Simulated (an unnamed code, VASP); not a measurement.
# Ti4HS8Cl: VASP beside the unnamed code, part 2 of 2

Wanted: the spread between two codes on one cell, functional and k mesh.  The structure shown is the end of the VASP relaxation below.

VASP 6.6.1 and the unnamed code.

So far: Starting point; VASP: relaxation, revPBE with D3(BJ).

### Step 3. The unnamed code: single point, revPBE with D3(BJ)

Level of this step: the unnamed code beside VASP: Kohn-Sham DFT, plane waves, revPBE with D3(BJ) (unnamed code).

The unnamed code runs on its default PAW (the set named soft_2) files.

The same cell, functional, mesh and smearing now go to the unnamed code, which takes its cutoff from its data sets.

Input file input.yaml:

```yaml
crystal:
  lattice:
    - [6.82400115, 0.0, 0.0]
    - [-3.41200057, 5.90975835, 0.0]
    - [0.0, 0.0, 22.0599]
  atoms:
    - { symbol: S, position: [0.33333333, 0.16666667, 0.36672877] }
    - { symbol: S, position: [0.33333333, 0.66666667, 0.36672877] }
    - { symbol: S, position: [0.83333333, 0.16666667, 0.36672877] }
    - { symbol: S, position: [0.83333333, 0.66666667, 0.36672877] }
    - { symbol: S, position: [0.1701135, 0.3375044, 0.4960662] }
    - { symbol: S, position: [0.16227691, 0.83206006, 0.49584511] }
    - { symbol: S, position: [0.66678734, 0.32869345, 0.49541172] }
    - { symbol: S, position: [0.66632473, 0.83315123, 0.49485669] }
    - { symbol: Ti, position: [0.0002369, 0.98422784, 0.43109989] }
    - { symbol: Ti, position: [0.99888081, 0.49951228, 0.43138566] }
    - { symbol: Ti, position: [0.51534038, 0.01427685, 0.43061659] }
    - { symbol: Ti, position: [0.48437387, 0.50014413, 0.43115894] }
    - { symbol: Cl, position: [0.7879359, 0.60509263, 0.63618797] }
    - { symbol: H, position: [0.94764274, 0.79052762, 0.65894698] }
hamiltonian:
  xc: revpbe
  pseudopotentials: { kind: paw }
  dispersion: d3bj
kpoints:
  mp_grid: { grid: [3, 3, 1] }
scf:
  occupations: { method: gaussian, width: 0.05 }
  n_extra_bands: 7
efield:
  axis: 3
  dipole_correction: true
  ramp_width: 0.04
output:
  forces: true
  eigenvalues: true
  write_density: true
  write_potential: true
  elf: true
  volumetric_format: npy
```

Run with:

```
$ dft run input.yaml --threads 4 --pin off --max-ram 9216MiB --backend cpu --events-out ev --progress --plain --runs-dir out
```

Numbers of over 12 decimals in the logs are rounded to 6 here.

Output:

```text
scf.n_extra_bands = 7 over 52 filled bands (N_el = 104.0): the run solves 59 bands
Engine: dft, x86_64-unknown-linux-gnu
Pseudopotentials: kind: paw
Pseudopotential: S, paw, valence charge 6, recommended cutoff 420 eV (normal), S.paw
Pseudopotential: Ti, paw, valence charge 12, recommended cutoff 420 eV (normal), Ti.paw
Pseudopotential: Cl, paw, valence charge 7, recommended cutoff 420 eV (normal), Cl.paw
Pseudopotential: H, paw, valence charge 1, recommended cutoff 420 eV (normal), H.paw
Functional definition: revPBE
  parameter kappa = 1.245
  parameter beta = 0.066725
  exchange = pbe_x(kappa = kappa, mu = beta*pi^2/3)
  correlation = pbe_c(beta = beta)
Crystal: 14 atoms, lattice volume = 889.636 Å³
Basis set: ecut = 420 eV, 17473 PW (Γ), exchange–correlation on 96×96×300 points (8 copies of the dense FFT grid, shifted against one another)
Bands: 59, of which v1, the nominal top of the filled ones, is band 52 counted from 1 (51 counted from 0)
Symmetry: 1 space group operations
Space group: P1 (ITA 1), of the structure as read, at distance tolerance 9.6e-5 Å
k-points: 5 of 9 (time reversal used)
Non-local potential: S, projectors of the file, l = 0: 2, l = 1: 2, l = 2: 2
Non-local potential: Ti, projectors of the file, l = 0: 3, l = 1: 2, l = 2: 3, l = 3: 1
Non-local potential: Cl, projectors of the file, l = 0: 2, l = 1: 2, l = 2: 2
Non-local potential: H, projectors of the file, l = 0: 2, l = 1: 1
PAW form: soft (Blöchl's): semilocal exchange-correlation on the pseudo side does not see the compensation charge
PAW frozen core: S, regenerated for the run's functional, and the local potential with it (the file was generated under x = pbe(κ = 0.804, μ = 0.219515), c = pbe(β = 0.066725))
PAW frozen core: Ti, regenerated for the run's functional, and the local potential with it (the file was generated under x = pbe(κ = 0.804, μ = 0.219515), c = pbe(β = 0.066725))
PAW frozen core: Cl, regenerated for the run's functional, and the local potential with it (the file was generated under x = pbe(κ = 0.804, μ = 0.219515), c = pbe(β = 0.066725))
PAW one-centre angular grid: S, 110 points (default); XC on 64 Gauss nodes
PAW one-centre angular grid: Ti, 590 points (default); XC on 64 Gauss nodes
PAW one-centre angular grid: Cl, 110 points (default); XC on 64 Gauss nodes
PAW one-centre angular grid: H, 110 points (default); XC on 64 Gauss nodes
Initial density: superposition of atomic densities (neutral atoms: chi_scale 0, normalization atom), corrected by the library's trained network
Initial wavefunctions: pseudopotential atomic-orbital guess
Functional: x = revpbe(κ = 1.245, μ = 0.219515), c = pbe(β = 0.066725)
SCF iter   1: F=—  HF=-18369.223487 eV  |F-HF|=—  |Δ(HF+E_count)|=         —  Δρ=2.36e-3  dr2=8.94e-2  ethr=1.77e-3  p=0.042 e·Å  D=8.55e-3 V/Å  ΔV_dip=-0.19 eV  dr2_dipole=2.73e-3  V_vac-E_F(+/−)=5.60/5.79 eV  ⟨swp⟩=6.6  Hψ=1304  notcnv=0
efield: sawtooth ramp at fractional position 0.9928 (placed from the atoms, in the widest stretch of the axis that holds none; the zero of the levels goes with the place), width 0.0400; the density the first Hamiltonian is built on has a dipole p = 0.042 e·Å; the dipole correction subtracts the counter field D = 8.55e-3 V/Å, which shifts the + side's vacuum level by -0.19 eV against the − side's; the planar-averaged density in the ramp window peaks in size at 4.3e-5 e/Å³
preconditioner: auto → Resta (q_TF=auto, 1.908 Å⁻¹)  ε∞=3.8  [insulator: Δε(μ)=0.371 eV  Ē_g=6.359 eV  σ=0.050 eV  W_gap=1.00  n_scr=96 (ndim 8)  ℏωp=10.6 eV  f_vac=0.660  D(μ)=0.00/eV (n_scr^D=0)  ε∞_Penn≈3.8  vacuum switching on, ρ_ref=2.9e-3 e/Å³]
SCF iter   2: F=—  HF=-18369.231756 eV  |F-HF|=—  |Δ(HF+E_count)|=   8.27e-3  Δρ=2.95e-3  dr2=1.33e-1  ethr=8.59e-5  p=0.069 e·Å  D=1.41e-2 V/Å  ΔV_dip=-0.31 eV  dr2_dipole=9.06e-5  V_vac-E_F(+/−)=5.57/5.88 eV  ⟨swp⟩=3.0  Hψ=565  notcnv=0  defer=12
SCF iter   3: F=—  HF=-18369.217783 eV  |F-HF|=—  |Δ(HF+E_count)|=   1.40e-2  Δρ=7.26e-4  dr2=5.91e-3  ethr=8.59e-5  p=0.069 e·Å  D=1.40e-2 V/Å  ΔV_dip=-0.31 eV  dr2_dipole=9.08e-5  V_vac-E_F(+/−)=5.49/5.80 eV  ⟨swp⟩=2.0  Hψ=436  notcnv=0  defer=12
SCF iter   4: F=—  HF=-18369.219769 eV  |F-HF|=—  |Δ(HF+E_count)|=   1.99e-3  Δρ=2.38e-4  dr2=2.27e-3  ethr=5.69e-6  p=0.077 e·Å  D=1.58e-2 V/Å  ΔV_dip=-0.35 eV  dr2_dipole=5.43e-4  V_vac-E_F(+/−)=5.42/5.77 eV  ⟨swp⟩=2.0  Hψ=447  notcnv=0  defer=12
SCF iter   5: F=—  HF=-18369.219649 eV  |F-HF|=—  |Δ(HF+E_count)|=   1.21e-4  Δρ=9.26e-5  dr2=2.52e-4  ethr=2.18e-6  p=0.086 e·Å  D=1.75e-2 V/Å  ΔV_dip=-0.39 eV  dr2_dipole=3.09e-6  V_vac-E_F(+/−)=5.39/5.78 eV  ⟨swp⟩=2.0  Hψ=397  notcnv=0  defer=12
SCF iter   6: F=—  HF=-18369.219631 eV  |F-HF|=—  |Δ(HF+E_count)|=   1.77e-5  Δρ=7.71e-5  dr2=1.32e-4  ethr=2.42e-7  p=0.088 e·Å  D=1.79e-2 V/Å  ΔV_dip=-0.39 eV  dr2_dipole=2.07e-7  V_vac-E_F(+/−)=5.38/5.77 eV  ⟨swp⟩=2.0  Hψ=447  notcnv=0  defer=12
SCF iter   7: F=—  HF=-18369.219616 eV  |F-HF|=—  |Δ(HF+E_count)|=   1.51e-5  Δρ=4.01e-5  dr2=3.17e-5  ethr=1.27e-7  p=0.088 e·Å  D=1.80e-2 V/Å  ΔV_dip=-0.40 eV  dr2_dipole=1.35e-6  V_vac-E_F(+/−)=5.37/5.77 eV  ⟨swp⟩=2.0  Hψ=410  notcnv=0  defer=12
SCF iter   8: F=—  HF=-18369.219256 eV  |F-HF|=—  |Δ(HF+E_count)|=   3.60e-4  Δρ=1.32e-5  dr2=2.77e-6  ethr=3.05e-8  p=0.089 e·Å  D=1.81e-2 V/Å  ΔV_dip=-0.40 eV  dr2_dipole=6.06e-8  V_vac-E_F(+/−)=5.37/5.77 eV  ⟨swp⟩=2.0  Hψ=420  notcnv=0  defer=12
SCF iter   9: F=—  HF=-18369.219255 eV  |F-HF|=—  |Δ(HF+E_count)|=   6.54e-7  Δρ=4.41e-6  dr2=2.50e-7  ethr=2.66e-9  p=0.089 e·Å  D=1.82e-2 V/Å  ΔV_dip=-0.40 eV  dr2_dipole=2.11e-9  V_vac-E_F(+/−)=5.37/5.77 eV  ⟨swp⟩=2.0  Hψ=434  notcnv=0  defer=12
SCF iter  10: F=-18369.219255 eV  HF=-18369.219255 eV  |F-HF|=7.78e-9  |Δ(HF+E_count)|=   1.82e-8  Δρ=1.85e-6  dr2=5.53e-8  ethr=9.62e-11  p=0.089 e·Å  D=1.82e-2 V/Å  ΔV_dip=-0.40 eV  dr2_dipole=2.89e-12  V_vac-E_F(+/−)=5.37/5.77 eV  ⟨swp⟩=17.4  Hψ=2462  notcnv=0
SCF 1 converged in 10 iterations: F = -18369.219255 eV  dr2 = 5.53e-8
  greatest PAW one-centre occupation: 0.999 electrons in one spin orbital (limit 2), on the Ti atom at site 9 (counted from 0), in its partial waves of l = 0
WARN: The output density's exchange-correlation potential varies sharply where the density is thin. Do not read a vacuum level from v_tot or v_xc, or from such a field of the output density. On a cell that repeats whose density bears no net charge and no dipole along the vacuum's axis use v_es (v_loc + v_h of the components); under efield.dipole_correction with no amplitude use v_es + v_field, which holds any externa [...]
SCF converged after 10 iterations
Free energy (F): -18369.219255 eV
Harris-Foulkes:  -18369.219255 eV  (|F-HF|=7.78e-9)
Internal energy: -18369.219255 eV  (E = F + TS)
E sigma→0 (E₀):  -18369.219255 eV
Entropy (-TS):   -0.000000 eV (-0.000 meV/atom)
Fermi energy:    -1.839798 eV
Dipole field:    D = 0.018163 V/Å  (p = 0.089296 e·Å, saw-weighted, corrected)
Work function:   Φ+ = 5.3681 eV   Φ− = 5.7688 eV
Levels:          The Fermi level and band energies are counted from a zero that moves with the ramp; work functions are not
--- Per-component energies (eV) ---
  E_band       = -1848.871897
  E_kinetic    = 2113.312357
  E_local      = -57658.916463  (includes V_loc(G=0)·N_el)
  E_nonlocal   = 274.736027
  E_hartree    = 27724.583912
  E_xc         = -1286.783491
  E_vxc        = -1322.281475  (∫ρ·V_xc dr)
  E_paw        = -9679.705762  (= ΣΔE_a)
  E_vpaw       = -707.631798  (= ΣTr[D̂ρ^β])
  E_aug_tail   = -0.000539  (compensation charges beyond the density's cutoff)
  E_efield     = 0.000811  (sawtooth field / dipole correction)
  E_vefield    = 2.741045  (∫n·V_field dr)
  E_ewald      = 20150.866674
  E_disp       = -6.910335  (pairwise vdW)
  E_core_change = -0.402446  (= ΣΔE_core)
  E_smearing   = -0.000000  (= −TS)
  E_closure    = -0.000000  (closes the sum)
  Σ components = -18369.219255   (vs F -18369.219255, Δ=0.00e0)
--- Forces (eV/Å), atoms counted from 1 ---
  atom   1  S     -0.02871846    -0.00003785     0.05606708
  atom   2  S      0.02914776    -0.20003919    -0.03331802
  atom   3  S     -0.13241195     0.06563416    -0.04749385
  atom   4  S      0.13386356     0.10584331    -0.00957303
  atom   5  S      0.00176337     0.00168845    -0.00503125
  atom   6  S     -0.01389044     0.00890418     0.00369500
  atom   7  S      0.00579948    -0.01000304     0.00314709
  atom   8  S      0.00299839     0.00997619     0.02057654
  atom   9  Ti    -0.00405969     0.00438773     0.00496553
  atom  10  Ti     0.00728371     0.00624235     0.00453653
  atom  11  Ti    -0.01552996    -0.00813688     0.00098976
  atom  12  Ti     0.00636339    -0.00771435    -0.00498553
  atom  13  Cl     0.01136976     0.01359754     0.01296567
  atom  14  H     -0.00399296     0.00962431    -0.00651331
  max |Σ_I F_I| component: 3.31e-5 eV/Å
--- Band table (eV; the first three rows and the last of 5) ---
  k-point 0: bands = [... 48 lower, -3.1869, -3.1401, -2.0239, -2.0072, -1.6730, -1.4683, -1.4497, -1.2624, ... 3 higher]
  k-point 1: bands = [... 48 lower, -3.2248, -3.1720, -2.7299, -2.6888, -1.4960, -1.1648, -1.0054, -0.9248, ... 3 higher]
  k-point 2: bands = [... 48 lower, -3.2212, -3.1691, -2.7301, -2.6863, -1.4989, -1.1667, -1.0077, -0.9279, ... 3 higher]
  k-point 4: bands = [... 48 lower, -3.2170, -3.1673, -2.7275, -2.6849, -1.4981, -1.1695, -1.0080, -0.9288, ... 3 higher]
```

Run time: 8 s. Hardware: 4 threads of AMD EPYC 9R45, shared host; peak memory 1.5 GiB; 20 s of CPU time.

### Step 4. Comparison

Known differences besides the PAW data sets themselves: the data sets hold 104 valence electrons in the unnamed code (default PAW (the set named soft_2) files) and 72 in VASP; the cutoff is 420 eV in the unnamed code and 300 eV in VASP (PREC = Normal, projectors in real space); the unnamed code makes its cores anew for this functional, VASP keeps those of its PBE data sets; VASP leaves aspherical gradient terms in its spheres out (LASPH is not set), the unnamed code keeps them. Total energies have different zeros and are not compared.

Compared:

| quantity | unnamed code | VASP | difference |
| --- | --- | --- | --- |
| gap on the k mesh (eV) | 0.334 | 0.285 | +0.050 |

Forces on 10 of the 14 atoms, picked by the larger force of the two programs (eV/Å; atoms numbered as in POSCAR):

| atom | unnamed code x, y, z | VASP x, y, z |
| --- | --- | --- |
| S1 | -0.029, 0.000, 0.056 | -0.028, 0.001, 0.067 |
| S2 | 0.029, -0.200, -0.033 | 0.027, -0.201, -0.031 |
| S3 | -0.132, 0.066, -0.047 | -0.131, 0.070, -0.047 |
| S4 | 0.134, 0.106, -0.010 | 0.136, 0.104, -0.009 |
| S6 | -0.014, 0.009, 0.004 | -0.006, 0.001, 0.003 |
| S8 | 0.003, 0.010, 0.021 | 0.003, 0.011, 0.013 |
| Ti10 | 0.007, 0.006, 0.005 | 0.009, 0.007, 0.005 |
| Ti11 | -0.016, -0.008, 0.001 | -0.013, -0.002, 0.002 |
| Cl13 | 0.011, 0.014, 0.013 | 0.008, 0.007, 0.008 |
| H14 | -0.004, 0.010, -0.007 | -0.002, 0.013, -0.004 |

The forces differ by 4.6 meV/Å r.m.s., which is 9.4 % of the r.m.s. force of 0.05 eV/Å (both taken over all components, held atoms included).

### Step 5. Summary of results

| Quantity | Value |
| --- | --- |
| r.m.s. force difference (single point, revPBE with D3(BJ)) | 4.6 meV/Å |
| difference in gap on the k mesh (single point, revPBE with D3(BJ)) | 0.050 eV |

In words: The difference in gap on the k mesh is 0.050 eV (single point, revPBE with D3(BJ)), within the 0.08 eV picked in this series as the mark of a large difference. How closely two codes agree says nothing of how well the functional describes the real material.

[Lines on the potential files, build, host, timing and source positions are cut from VASP's logs without a mark.]

[Logs are printed without paths, hosts, clocks, repeated set-up lines and the standing remarks that a program may print on its own settings, such as how far it seeks lower states.]

[Hosts, paths, dates, database ids (printed as entryN), source tags and the programs' standing remarks are cut or masked in the printed files.]
